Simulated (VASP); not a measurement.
# As3Ir (Im-3) in VASP: electric field gradients with r2SCAN

Aim: the electric field gradients of As3Ir with r2SCAN.

All numbers are computed with VASP 6.6.1; they aren't measurements. Logs are shortened: lines on timing, memory, paths and dates and some standing lists are left out, and cuts for length are marked.

**1. The cell of the first run**

It takes space group Im-3 (No. 204, cubic). The conventional cell has a = 8.519 Å, b = 8.519 Å, c = 8.519 Å, α = 90.00°, β = 90.00°, γ = 90.00°. Within 3.3 Å of As (site symmetry m) lie 2 Ir at 2.46 Å and 6 As at 2.47 to 3.29 Å. Within 3.2 Å of Ir (site symmetry -3) lie 6 As at 2.46 Å.

**2. Electric field gradients, r2SCAN**

Contents of POSCAR:

```
As3Ir
1.0
   -4.2593215278      4.2593215278      4.2593215278
    4.2593215278     -4.2593215278      4.2593215278
    4.2593215278      4.2593215278     -4.2593215278
As Ir
12 4
Direct
    0.1451191200      0.3478677600      0.4929868800
    0.6521322400      0.7972513600      0.1451191200
    0.2027486400      0.8548808800      0.3478677600
    0.6521322400      0.5070131200      0.8548808800
    0.7972513600      0.1451191200      0.6521322400
    0.3478677600      0.2027486400      0.8548808800
    0.5070131200      0.8548808800      0.6521322400
    0.4929868800      0.1451191200      0.3478677600
    0.3478677600      0.4929868800      0.1451191200
    0.1451191200      0.6521322400      0.7972513600
    0.8548808800      0.3478677600      0.2027486400
    0.8548808800      0.6521322400      0.5070131200
    0.5000000000      0.5000000000      0.5000000000
    0.5000000000      0.0000000000      0.0000000000
    0.0000000000      0.5000000000      0.0000000000
    0.0000000000      0.0000000000      0.5000000000
```

Contents of INCAR.step1:

```
ALGO     = Normal         # electronic algorithm
EDIFF    = 1E-4           # SCF threshold, eV
ENCUT    = 520            # plane-wave cutoff, eV
GGA      = PE             # functional
ISMEAR   = -1             # smearing method
LASPH    = True           # aspherical terms in the spheres
LCHARG   = False          # write CHGCAR
LREAL    = Auto         
LWAVE    = True           # write WAVECAR
NBANDS   = 62             # bands
NELM     = 100            # most SCF steps
PREC     = Accurate       # precision mode
SIGMA    = 0.05           # smearing width, eV
```

Contents of INCAR.step2:

```
ALGO     = Normal         # electronic algorithm
EDIFF    = 1E-8           # SCF threshold, eV
ENCUT    = 520            # plane-wave cutoff, eV
ISIF     = 2              # what is computed and relaxed
ISMEAR   = -1             # smearing method
ISTART   = 1            
LASPH    = True           # aspherical terms in the spheres
LCHARG   = False          # write CHGCAR
LEFG     = True         
LMIXTAU  = True         
LREAL    = Auto         
LWAVE    = False          # write WAVECAR
METAGGA  = R2SCAN         # meta-GGA
NBANDS   = 62             # bands
NELM     = 100            # most SCF steps
PREC     = Accurate       # precision mode
SIGMA    = 0.05           # smearing width, eV
```

Contents of KPOINTS:

```
k-points
0
Gamma
  5 5 5
```

Potentials or basis: VASP PAW PBE potentials, release 64 (As, Ir).

Launch:

```
$ cat potpaw_PBE.64/As/POTCAR potpaw_PBE.64/Ir/POTCAR > POTCAR
$ cp INCAR.step1 INCAR
$ mpirun -np 1 vasp_std > vasp.out
$ cp INCAR.step2 INCAR
$ mpirun -np 1 vasp_std > vasp.out
```

OUTCAR:

```text
EDIFF = 1E-8
   ENCUT = 520
   ISIF = 2
   ISMEAR = -1
   ISTART = 1
   LASPH = True
   LREAL = Auto
   METAGGA = R2SCAN
   NELM = 100
   PREC = Accurate

 ion  position               nearest neighbor table
   1  0.145  0.348  0.493-  13 2.46  16 2.46  11 2.47  10 2.59
   2  0.652  0.797  0.145-  14 2.46  16 2.46   4 2.47   9 2.59
   3  0.203  0.855  0.348-  15 2.46  16 2.46   8 2.47   7 2.59
   4  0.652  0.507  0.855-  15 2.46  13 2.46   2 2.47   6 2.59
   5  0.797  0.145  0.652-  15 2.46  16 2.46   7 2.47   8 2.59
   6  0.348  0.203  0.855-  14 2.46  16 2.46   9 2.47   4 2.59
   7  0.507  0.855  0.652-  13 2.46  14 2.46   5 2.47   3 2.59
   8  0.493  0.145  0.348-  13 2.46  14 2.46   3 2.47   5 2.59
   9  0.348  0.493  0.145-  15 2.46  13 2.46   6 2.47   2 2.59
  10  0.145  0.652  0.797-  14 2.46  15 2.46  12 2.47   1 2.59
  11  0.855  0.348  0.203-  14 2.46  15 2.46   1 2.47  12 2.59
  12  0.855  0.652  0.507-  13 2.46  16 2.46  10 2.47  11 2.59
  13  0.500  0.500  0.500-   1 2.46   7 2.46   8 2.46  12 2.46   9 2.46   4 2.46
  14  0.500  0.000  0.000-   7 2.46   8 2.46  10 2.46  11 2.46   2 2.46   6 2.46
  15  0.000  0.500  0.000-   3 2.46   4 2.46   5 2.46   9 2.46  10 2.46  11 2.46
  16  0.000  0.000  0.500-   1 2.46   3 2.46   5 2.46  12 2.46   6 2.46   2 2.46

  LATTYP: Found a body centered cubic cell.
 ALAT       =     8.5186430556

  Lattice vectors:

 A1 = (  -4.2593215278,   4.2593215278,   4.2593215278)
 A2 = (   4.2593215278,  -4.2593215278,   4.2593215278)
 A3 = (   4.2593215278,   4.2593215278,  -4.2593215278)

Analysis of symmetry for initial positions (statically):
=====================================================================
 Subroutine PRICEL returns:
 Original cell was already a primitive cell.

 Routine SETGRP: Setting up the symmetry group for a
 body centered cubic supercell.

 Subroutine GETGRP returns: Found 24 space group operations
 (whereof 24 operations were pure point group operations)
 out of a pool of 48 trial point group operations.

The static configuration has the point symmetry T_h .

Analysis of symmetry for dynamics (positions and initial velocities):
=====================================================================
 Subroutine PRICEL returns:
 Original cell was already a primitive cell.

 Routine SETGRP: Setting up the symmetry group for a
[... 871 lines left out ...]
  Direction    XX          YY          ZZ          XY          YZ          ZX
  --------------------------------------------------------------------------------------
  -------------------------------------------------------------------------------------
  Total        0.1011255      0.1011255      0.1011255      0.0000000      0.0000000     -0.0000000
  in kB        0.5241917      0.5241917      0.5241917      0.0000000      0.0000000     -0.0000000
  external PRESSURE =       0.5241917 kB  Pullay stress =       0.0000000 kB

 VOLUME and BASIS-vectors are now :
 -----------------------------------------------------------------------------
  energy-cutoff  :      520.00
  volume of cell :      309.09
      direct lattice vectors                 reciprocal lattice vectors
    -4.259321528  4.259321528  4.259321528     0.000000000  0.117389588  0.117389588
     4.259321528 -4.259321528  4.259321528     0.117389588  0.000000000  0.117389588
     4.259321528  4.259321528 -4.259321528     0.117389588  0.117389588  0.000000000

 POSITION                                       TOTAL-FORCE (eV/Angst)
 -----------------------------------------------------------------------------------
      2.96336      1.23622     -0.00000         0.001862     -0.006480      0.000000
      1.23622      0.00000      5.55528        -0.006480      0.000000     -0.001862
      4.25932     -1.29596      3.02310        -0.000000      0.001862      0.006480
      3.02310      4.25932      1.29596         0.006480     -0.000000     -0.001862
      0.00000      5.55528      1.23622        -0.000000     -0.001862     -0.006480
      3.02310      4.25932     -1.29596         0.006480     -0.000000      0.001862
[... 8 lines left out ...]
      2.12966     -2.12966      2.12966        -0.000000     -0.000000     -0.000000
      2.12966      2.12966     -2.12966        -0.000000     -0.000000     -0.000000
 -----------------------------------------------------------------------------------
    total drift:                                0.000000      0.000000     -0.000000

  FREE ENERGIE OF THE ION-ELECTRON SYSTEM (eV)
  ---------------------------------------------------
  free  energy   TOTEN  =      -394.0542683585 eV

  energy  without entropy=     -394.0537253343  energy(sigma->0) =     -394.05399685

 Electric field gradients (V/A^2)
---------------------------------------------------------------------
 ion       V_xx      V_yy      V_zz      V_xy      V_xz      V_yz
---------------------------------------------------------------------
   1      79.768    56.147  -135.914    44.891     0.000     0.000
   2      56.147  -135.914    79.768     0.000   -44.891     0.000
   3    -135.914    79.768    56.147     0.000     0.000   -44.891
   4      56.147  -135.914    79.768     0.000    44.891     0.000
   5    -135.914    79.768    56.147     0.000     0.000   -44.891
   6      56.147  -135.914    79.768     0.000   -44.891     0.000
[... 8 lines left out ...]
  15       0.000    -0.000     0.000   -16.684    16.685   -16.684
  16       0.000     0.000    -0.000    16.685   -16.684   -16.684
---------------------------------------------------------------------

 Electric field gradients after diagonalization (V/A^2)
 (convention: |V_zz| > |V_xx| > |V_yy|)
----------------------------------------------------------------------
 ion       V_xx      V_yy      V_zz     asymmetry (V_yy - V_xx)/ V_zz
----------------------------------------------------------------------
   1     114.376    21.539  -135.914       0.683
   2     114.376    21.539  -135.914       0.683
   3     114.376    21.539  -135.914       0.683
   4     114.376    21.539  -135.914       0.683
   5     114.376    21.539  -135.914       0.683
   6     114.376    21.539  -135.914       0.683
[... 8 lines left out ...]
  15     -16.685   -16.684    33.368       0.000
  16     -16.685   -16.684    33.368       0.000
----------------------------------------------------------------------

           NMR quadrupolar parameters

 Cq : quadrupolar parameter    Cq=e*Q*V_zz/h
 eta: asymmetry parameters     (V_yy - V_xx)/ V_zz
 Q  : nuclear electric quadrupole moment in mb (millibarn)
----------------------------------------------------------------------
 ion       Cq(MHz)       eta       Q (mb)
----------------------------------------------------------------------
   1      -0.329       0.683       1.000
   2      -0.329       0.683       1.000
   3      -0.329       0.683       1.000
   4      -0.329       0.683       1.000
   5      -0.329       0.683       1.000
   6      -0.329       0.683       1.000
[... 8 lines left out ...]
  15       0.081       0.000       1.000
  16       0.081       0.000       1.000
----------------------------------------------------------------------
```

OUTCAR.step1:

```text
EDIFF = 1E-4
   ENCUT = 520
   GGA = PE
   ISMEAR = -1
   LASPH = True
   LREAL = Auto
   NELM = 100
[... 942 lines left out ...]
      0.00000      5.55528      1.23622         0.000000     -0.008447      0.102410
      3.02310      4.25932     -1.29596        -0.102410     -0.000000      0.008447
[... 8 lines left out ...]
      2.12966     -2.12966      2.12966         0.000000     -0.000000      0.000000
      2.12966      2.12966     -2.12966         0.000000     -0.000000      0.000000
 -----------------------------------------------------------------------------------
    total drift:                                0.000000      0.000000     -0.000000

  FREE ENERGIE OF THE ION-ELECTRON SYSTEM (eV)
  ---------------------------------------------------
  free  energy   TOTEN  =       -98.1709557785 eV

  energy  without entropy=      -98.1689563017  energy(sigma->0) =      -98.16995604
```

OSZICAR.step1:

```text
N       E                     dE             d eps       ncg     rms          rms(c)
DAV:   1     0.699846328570E+03    0.69985E+03   -0.39231E+04  1364   0.138E+03
DAV:   2    -0.183352191836E+02   -0.71818E+03   -0.67198E+03  1376   0.329E+02
DAV:   3    -0.966826501072E+02   -0.78347E+02   -0.74272E+02  1744   0.103E+02
DAV:   4    -0.100160519758E+03   -0.34779E+01   -0.34168E+01  1672   0.226E+01
DAV:   5    -0.100318567277E+03   -0.15805E+00   -0.15761E+00  1848   0.441E+00    0.258E+01
DAV:   6    -0.988876406806E+02    0.14309E+01   -0.94062E+00  2040   0.206E+01    0.831E+00
DAV:   7    -0.983718967851E+02    0.51574E+00   -0.33882E+00  2008   0.126E+01    0.720E+00
DAV:   8    -0.981703916648E+02    0.20151E+00   -0.53831E-01  1728   0.504E+00    0.708E-01
DAV:   9    -0.981709049841E+02   -0.51332E-03   -0.11848E-01  2080   0.177E+00    0.446E-01
DAV:  10    -0.981699109496E+02    0.99403E-03   -0.27570E-02  1984   0.108E+00    0.124E-01
DAV:  11    -0.981707415536E+02   -0.83060E-03   -0.24168E-03  1584   0.305E-01    0.264E-02
DAV:  12    -0.981709298303E+02   -0.18828E-03   -0.30992E-04  1472   0.752E-02    0.180E-02
DAV:  13    -0.981709557785E+02   -0.25948E-04   -0.42747E-05   992   0.279E-02
   1 F= -.98170956E+02 E0= -.98169956E+02  d E =-.199948E-02
```

It took 20 min on 1 thread of Intel Xeon Platinum 8259CL at 2.50GHz (Skylake/Cascade Lake), shared host; peak memory 0.57 GiB.

What came out:

```yaml
Free_energy: -394.0543 eV
Pressure: 0.1 GPa
Largest_force: 0.007 eV/Å
Band_gap_on_the_k_mesh: 0.36 eV
Largest_electric_field_gradient_by_atom: As -135.9; Ir +33.4 V/Å²
```

Forces on the atoms (eV/Å):
```
As   0.002 -0.006  0.000
As  -0.006  0.000 -0.002
As   0.000  0.002  0.006
As   0.006  0.000 -0.002
As   0.000 -0.002 -0.006
As   0.006  0.000  0.002
As   0.000 -0.002  0.006
As   0.000  0.002 -0.006
As  -0.006  0.000  0.002
As  -0.002 -0.006  0.000
As   0.002  0.006  0.000
As  -0.002  0.006  0.000
Ir   0.000  0.000  0.000
Ir   0.000  0.000  0.000
Ir   0.000  0.000  0.000
Ir   0.000  0.000  0.000
```

Electric field gradients, principal values (V/Å²):
| atom | least | middle | greatest (by size) |
| --- | --- | --- | --- |
| 1 As | 21.539 | 114.376 | -135.914 |
| 2 As | 21.539 | 114.376 | -135.914 |
| 3 As | 21.539 | 114.376 | -135.914 |
| 4 As | 21.539 | 114.376 | -135.914 |
| 5 As | 21.539 | 114.376 | -135.914 |
| 6 As | 21.539 | 114.376 | -135.914 |
| 7 As | 21.539 | 114.376 | -135.914 |
| 8 As | 21.539 | 114.376 | -135.914 |
| 9 As | 21.539 | 114.376 | -135.914 |
| 10 As | 21.539 | 114.376 | -135.914 |
| 11 As | 21.539 | 114.376 | -135.914 |
| 12 As | 21.539 | 114.376 | -135.914 |
| 13 Ir | -16.685 | -16.685 | 33.369 |
| 14 Ir | -16.684 | -16.685 | 33.368 |
| 15 Ir | -16.684 | -16.685 | 33.368 |
| 16 Ir | -16.684 | -16.685 | 33.368 |

Caveat: without QUAD_EFG the Cq values of the log hold for a quadrupole moment of 1 mb, not for the nuclei; the PAW data sets were made with another functional, which shifts forces and pressure a little; spin-orbit coupling is left out, which moves the levels of the heavy elements; an odd mesh through Γ misses points on the zone boundary, where band edges can lie.
